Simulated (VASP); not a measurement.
# LaHg (Pm-3m) in VASP: a series of runs

The runs below take LaHg through single point, relaxation of cell and atoms, with PBEsol.

Everything below comes from runs of VASP 6.6.1. Logs are shortened: lines on timing, memory, paths and dates and some standing lists are left out, and cuts for length are marked.

### Step 1. The cell of the first run

Symmetry: Pm-3m, No. 221, cubic system. The conventional cell has a = 3.840 Å, b = 3.840 Å, c = 3.840 Å, α = 90.00°, β = 90.00°, γ = 90.00°. La (site symmetry m-3m) has 8 Hg at 3.33 Å and 6 La at 3.84 Å within 4.4 Å. Hg (site symmetry m-3m) has 8 La at 3.33 Å and 6 Hg at 3.84 Å within 4.4 Å.

### Step 2. Single point, PBEsol

File INCAR:

```
PREC     = Accurate       # precision mode
ENCUT    = 500            # plane-wave cutoff, eV
EDIFF    = 1E-6           # SCF threshold, eV
ISMEAR   = -1             # smearing method
SIGMA    = 0.1            # smearing width, eV
LREAL    = False          # projectors in reciprocal space
LASPH    = True           # aspherical terms in the spheres
NELM     = 200            # most SCF steps
ALGO     = Normal         # electronic algorithm
ISIF     = 2              # what is computed and relaxed
LWAVE    = False          # write WAVECAR
LCHARG   = False          # write CHGCAR
GGA      = PS             # functional
NBANDS   = 18             # bands
GGA_COMPAT= False        
LMAXMIX  = 6              # l up to which the mixer works
```

File KPOINTS:

```
regular mesh
0
Gamma
  10 10 10
```

File POSCAR:

```
LaHg
1.0
    3.8404207510      0.0000000000      0.0000000000
    0.0000000000      3.8404207510      0.0000000000
    0.0000000000      0.0000000000      3.8404207510
La Hg
1 1
Direct
    0.5000000000      0.5000000000      0.5000000000
    0.0000000000      0.0000000000      0.0000000000
```

Potentials or basis: VASP PAW PBE potentials, release 64 (La, Hg).

Launch:

```
> cat potpaw_PBE.64/La/POTCAR potpaw_PBE.64/Hg/POTCAR > POTCAR
> mpirun -np 1 vasp_std > vasp.out
```

OUTCAR:

```text
PREC = Accurate
   ENCUT = 500
   EDIFF = 1E-6
   ISMEAR = -1
   LREAL = False
   LASPH = True
   NELM = 200
   ISIF = 2
   GGA = PS

 ion  position               nearest neighbor table
   1  0.500  0.500  0.500-   2 3.33   2 3.33   2 3.33   2 3.33   2 3.33   2 3.33   2 3.33   2 3.33

   2  0.000  0.000  0.000-   1 3.33   1 3.33   1 3.33   1 3.33   1 3.33   1 3.33   1 3.33   1 3.33

  LATTYP: Found a simple cubic cell.
 ALAT       =     3.8404207510

  Lattice vectors:

 A1 = (   3.8404207510,   0.0000000000,   0.0000000000)
 A2 = (   0.0000000000,   3.8404207510,   0.0000000000)
 A3 = (   0.0000000000,   0.0000000000,   3.8404207510)

Analysis of symmetry for initial positions (statically):
=====================================================================
 Subroutine PRICEL returns:
 Original cell was already a primitive cell.

 Routine SETGRP: Setting up the symmetry group for a
 simple cubic supercell.

 Subroutine GETGRP returns: Found 48 space group operations
 (whereof 48 operations were pure point group operations)
 out of a pool of 48 trial point group operations.

The static configuration has the point symmetry O_h .

Analysis of symmetry for dynamics (positions and initial velocities):
=====================================================================
 Subroutine PRICEL returns:
 Original cell was already a primitive cell.

 Routine SETGRP: Setting up the symmetry group for a
 simple cubic supercell.

 Subroutine GETGRP returns: Found 48 space group operations
 (whereof 48 operations were pure point group operations)
 out of a pool of 48 trial point group operations.

The dynamic configuration has the point symmetry O_h .

 Subroutine INISYM returns: Found 48 space group operations
 (whereof 48 operations are pure point group operations),
 and found     1 'primitive' translations

----------------------------------------------------------------------------------------

                                     Primitive cell

  volume of cell :      56.6417

  direct lattice vectors                    reciprocal lattice vectors
     3.840420751  0.000000000  0.000000000     0.260388136  0.000000000  0.000000000
     0.000000000  3.840420751  0.000000000     0.000000000  0.260388136  0.000000000
     0.000000000  0.000000000  3.840420751     0.000000000  0.000000000  0.260388136

  length of vectors
     3.840420751  3.840420751  3.840420751     0.260388136  0.260388136  0.260388136

  position of ions in fractional coordinates (direct lattice)
     0.500000000  0.500000000  0.500000000
     0.000000000  0.000000000  0.000000000

[... 75 lines left out ...]
   NELM   =    200;   NELMIN=  2; NELMDL= -5     # of ELM steps
   EDIFF  = 0.1E-05   stopping-criterion for ELM
   LREAL  =      F    real-space projection
   EDIFFG = 0.1E-04   stopping-criterion for IOM
   NSW    =      0    number of steps for IOM
   IBRION =     -1    ionic relax: 0-MD 1-quasi-New 2-CG
   NFREE  =      0    steps in history (QN), initial steepest desc. (CG)
   ISIF   =      2    stress and relaxation
   ISYM   =      2    0-nonsym 1-usesym 2-fastsym
   POTIM  = 0.5000    time-step for ionic-motion
   TEBEG  =    0.0;   TEEND  =   0.0 temperature during run
   PSTRESS=    0.0 pullay stress
   NELECT =      23.0000    total number of electrons
   NUPDOWN=      -1.0000    fix difference up-down
   EMIN   =  10.00;   EMAX   =-10.00  energy-range for DOS
   EFERMI =   0.00;   METHOD = LEGACY
   ISMEAR =    -1;   SIGMA  =   0.10  broadening in eV -4-tet -1-fermi 0-gaus
   EFERMI_NEDOS =   21; number of points for ismear=-14 and -15
   IALGO  =     38    algorithm
   IMIX   =      4    mixing-type and parameters
     AMIX     =   0.40;   BMIX     =  1.00
     AMIX_MAG =   1.60;   BMIX_MAG =  1.00
  volume/ion in A,a.u.               =      28.32       191.12
  Fermi-wavevector in a.u.,A,eV,Ry     =   1.212287  2.290889 19.995650  1.469639
  Thomas-Fermi vector in A             =   2.347775
   LORBIT       =      0    0 simple, 1 ext, 2 COOP (PROOUT), +10 PAW based schemes
   GGA     = PS    functional components
   LHFCALC =     F    Hartree Fock is set to
   AEXX    =    0.0000 exact exchange contribution
   IVDW    =     0    specifies the selected vdW correction
   LEPSILON=     F    determine dielectric tensor
   LRPA    =     F    only Hartree local field effects (RPA)
 non-spin polarized calculation
  energy-cutoff  :      500.00
  volume of cell :       56.64
 maximum number of plane-waves:      1472
   NGX = 15   NGY = 15   NGZ = 15

 number of electron      22.9999999 magnetization

 Free energy of the ion-electron system (eV)
  ---------------------------------------------------
  ext. energy  EPLUGINS =         0.00000000
  ---------------------------------------------------
  free energy    TOTEN  =        -7.05324735 eV

  energy without entropy =       -6.96990997  energy(sigma->0) =       -7.01157866

 E-fermi :   6.6302     XC(G=0): -10.5412

 val. band max:        6.6295241843   @ k =   0.5000   0.5000   0.3000
 cond. band min:       6.6386997148   @ k =   0.5000   0.3000   0.1000
 fundamental gap:      0.0091755305
 Fermi energy:         6.6301979518

 k-point     1 :       0.0000    0.0000    0.0000
  band No.  band energies     occupation
      1     -26.3971      2.00000
      2      -9.8140      2.00000
      3      -9.8140      2.00000
      4      -9.8140      2.00000
      5      -0.9796      2.00000
      6      -0.9796      2.00000
[... 481 lines left out ...]
      5      -0.8414      2.00000
      6      -0.6458      2.00000
[... 10 lines left out ...]
     17       8.4183      0.00000
     18       8.4374      0.00000

 [... further k-points ...]

------------------------ aborting loop because EDIFF is reached ----------------------------------------

  FORCE on cell =-STRESS in cart. coord.  units (eV):
  Direction    XX          YY          ZZ          XY          YZ          ZX
  --------------------------------------------------------------------------------------
  -------------------------------------------------------------------------------------
  Total        0.0019505      0.0019505      0.0019505      0.0000000      0.0000000     -0.0000000
  in kB        0.0551714      0.0551714      0.0551714      0.0000000      0.0000000     -0.0000000
  external PRESSURE =       0.0551714 kB  Pullay stress =       0.0000000 kB

 VOLUME and BASIS-vectors are now :
 -----------------------------------------------------------------------------
  energy-cutoff  :      500.00
  volume of cell :       56.64
      direct lattice vectors                 reciprocal lattice vectors
     3.840420751  0.000000000  0.000000000     0.260388136  0.000000000  0.000000000
     0.000000000  3.840420751  0.000000000     0.000000000  0.260388136  0.000000000
     0.000000000  0.000000000  3.840420751     0.000000000  0.000000000  0.260388136

 POSITION                                       TOTAL-FORCE (eV/Angst)
 -----------------------------------------------------------------------------------
      1.92021      1.92021      1.92021         0.000000      0.000000      0.000000
      0.00000      0.00000      0.00000         0.000000      0.000000      0.000000
 -----------------------------------------------------------------------------------
    total drift:                               -0.000000      0.000000      0.000000

  FREE ENERGIE OF THE ION-ELECTRON SYSTEM (eV)
  ---------------------------------------------------
  free  energy   TOTEN  =        -7.0532473454 eV

  energy  without entropy=       -6.9699099682  energy(sigma->0) =       -7.01157866
```

OSZICAR:

```text
N       E                     dE             d eps       ncg     rms          rms(c)
DAV:   1     0.198496407595E+03    0.19850E+03   -0.93951E+03  2112   0.180E+03
DAV:   2     0.187265944804E+02   -0.17977E+03   -0.16697E+03  2536   0.267E+02
DAV:   3    -0.589905569063E+01   -0.24626E+02   -0.23350E+02  2834   0.130E+02
DAV:   4    -0.755172174809E+01   -0.16527E+01   -0.15794E+01  3676   0.295E+01
DAV:   5    -0.761666271924E+01   -0.64941E-01   -0.64330E-01  2798   0.437E+00    0.445E+00
DAV:   6    -0.706634249048E+01    0.55032E+00   -0.30732E+00  3210   0.141E+01    0.323E+00
DAV:   7    -0.706292384515E+01    0.34186E-02   -0.16725E-01  2952   0.324E+00    0.172E+00
DAV:   8    -0.705324030928E+01    0.96835E-02   -0.19649E-02  3310   0.123E+00    0.193E-01
DAV:   9    -0.705295511942E+01    0.28519E-03   -0.20208E-03  3496   0.375E-01    0.687E-02
DAV:  10    -0.705316588668E+01   -0.21077E-03   -0.94557E-04  3184   0.211E-01    0.485E-02
DAV:  11    -0.705321414316E+01   -0.48256E-04   -0.22505E-04  3648   0.863E-02    0.303E-02
DAV:  12    -0.705324781273E+01   -0.33670E-04   -0.37804E-04  3076   0.123E-01    0.125E-02
DAV:  13    -0.705324631755E+01    0.14952E-05   -0.31165E-05  3856   0.520E-02    0.678E-03
DAV:  14    -0.705324732274E+01   -0.10052E-05   -0.15740E-05  2696   0.231E-02    0.823E-04
DAV:  15    -0.705324734536E+01   -0.22619E-07   -0.10691E-06  2176   0.931E-03
   1 F= -.70532473E+01 E0= -.70115787E+01  d E =-.833374E-01
```

stdout:

```text
POSCAR found type information on POSCAR LaHg
 POSCAR found :  2 types and       2 ions
 scaLAPACK will be used
 -----------------------------------------------------------------------------
|                                                                             |
|                                                                             |
|     You enforced a specific xc type in the INCAR file but a different       |
|     I HOPE YOU KNOW WHAT YOU ARE DOING!                                     |
|                                                                             |
 -----------------------------------------------------------------------------

 LDA part: xc-table for (Slater+PW92), standard interpolation
 POSCAR, INCAR and KPOINTS ok, starting setup
 FFT: planning ... GRIDC
 FFT: planning ... GRID_SOFT
 FFT: planning ... GRID
 WAVECAR not read
 entering main loop
```

Run time: 64 s. Hardware: 1 thread of Intel Xeon 8481C, shared host; peak memory 0.21 GiB.

What came out:

- Free energy: -7.0532 eV
- Pressure: 0.0 GPa
- Band gap on the k mesh: zero (an odd number of electrons rules out a gap without spin polarisation)

Levels at points of the mesh, in eV from the Fermi level:
| k point | band 10 | band 11 | band 12 | band 13 | band 14 | band 15 |
| --- | --- | --- | --- | --- | --- | --- |
| (0.00, 0.00, 0.00) | -7.09 | -0.05 | -0.05 | 1.57 | 1.57 | 1.57 |
| (0.50, 0.00, 0.00) | -4.43 | -2.81 | -0.18 | 0.91 | 0.91 | 1.62 |
| (0.50, 0.50, 0.00) | -4.84 | 0.25 | 0.25 | 0.59 | 1.57 | 1.66 |
| (0.50, 0.50, 0.50) | -2.79 | -2.19 | -2.19 | -2.19 | 1.73 | 1.73 |

Caveat: the PAW data sets were made with another functional, which shifts forces and pressure a little; spin-orbit coupling is left out, which moves the levels of the heavy elements.

### Step 3. Relaxation of cell and atoms, PBEsol

This run uses another cell than the first one, of 28.85 Å³/atom.

File INCAR:

```
SYSTEM = LaHg
ALGO = Normal
EDIFF = 1E-7
EDIFFG = -0.002
ENCUT = 500
GGA = PS
GGA_COMPAT = .False.
IBRION = 2
ISIF = 3
ISMEAR = -1
LASPH = .True.
LCHARG = .False.
LMAXMIX = 6
LREAL = .False.
LWAVE = .False.
NELM = 200
NELMIN = 4
NSW = 100
PREC = Accurate
SIGMA = 0.1
```

File KPOINTS:

```
k-points
0
Gamma
  10 10 10
  0 0 0
```

File POSCAR:

```
LaHg
1.0
    3.8640000000      0.0000000000      0.0000000000
    0.0000000000      3.8640000000      0.0000000000
    0.0000000000      0.0000000000      3.8640000000
La Hg
1 1
Direct
    0.5000000000      0.5000000000      0.5000000000
    0.0000000000      0.0000000000      0.0000000000
```

Potentials or basis: VASP PAW PBE potentials, release 64 (La, Hg).

Launch:

```
> cat potpaw_PBE.64/La/POTCAR potpaw_PBE.64/Hg/POTCAR > POTCAR
> mpirun -np 1 vasp_std > vasp.out
```

Wall time 2.7 min (1 thread of Intel Xeon 8481C, shared host); peak memory 0.21 GiB.

Results (log left out):

| Item | Value |
| --- | --- |
| Free energy | -7.0536 eV |
| Relaxed volume | 28.32 Å³/atom |
| Relaxed cell | a = 3.840 Å, b = 3.840 Å, c = 3.840 Å, α = 90.00°, β = 90.00°, γ = 90.00° |
| Space group after relaxing (to 0.1 Å) | Pm-3m (No. 221) |
| Energy gained by relaxing | 1.7 meV/atom |
| Ionic steps | 3 |
| Pressure after relaxing | 0.0 GPa |
| Band gap on the k mesh | zero (an odd number of electrons rules out a gap without spin polarisation) |

Step by step:
```csv
step,energy change (eV),largest force (eV/Å),pressure (GPa),volume (Å³)
1,0.0000,0.0000,-1.02,57.69
2,-0.0027,0.0000,0.50,56.17
3,-0.0034,0.0000,0.00,56.64
```

Final structure:
```
La Hg
1.0
     3.84046    0.00000    0.00000
     0.00000    3.84046    0.00000
     0.00000    0.00000    3.84046
La Hg
1 1
Direct
  0.50000 0.50000 0.50000
  0.00000 0.00000 0.00000
```

Levels at points of the mesh, in eV from the Fermi level:
```csv
k point,band 9,band 10,band 11,band 12,band 13,band 14,band 15
"(0.00, 0.00, 0.00)",-7.17,-7.09,-0.05,-0.05,1.57,1.57,1.57
"(0.50, 0.00, 0.00)",-7.11,-4.43,-2.81,-0.18,0.91,0.91,1.62
"(0.50, 0.50, 0.00)",-6.82,-4.84,0.25,0.25,0.59,1.57,1.66
"(0.50, 0.50, 0.50)",-6.81,-2.79,-2.19,-2.19,-2.19,1.73,1.73
```

Caveat: the PAW data sets were made with another functional, which shifts forces and pressure a little; spin-orbit coupling is left out, which moves the levels of the heavy elements.
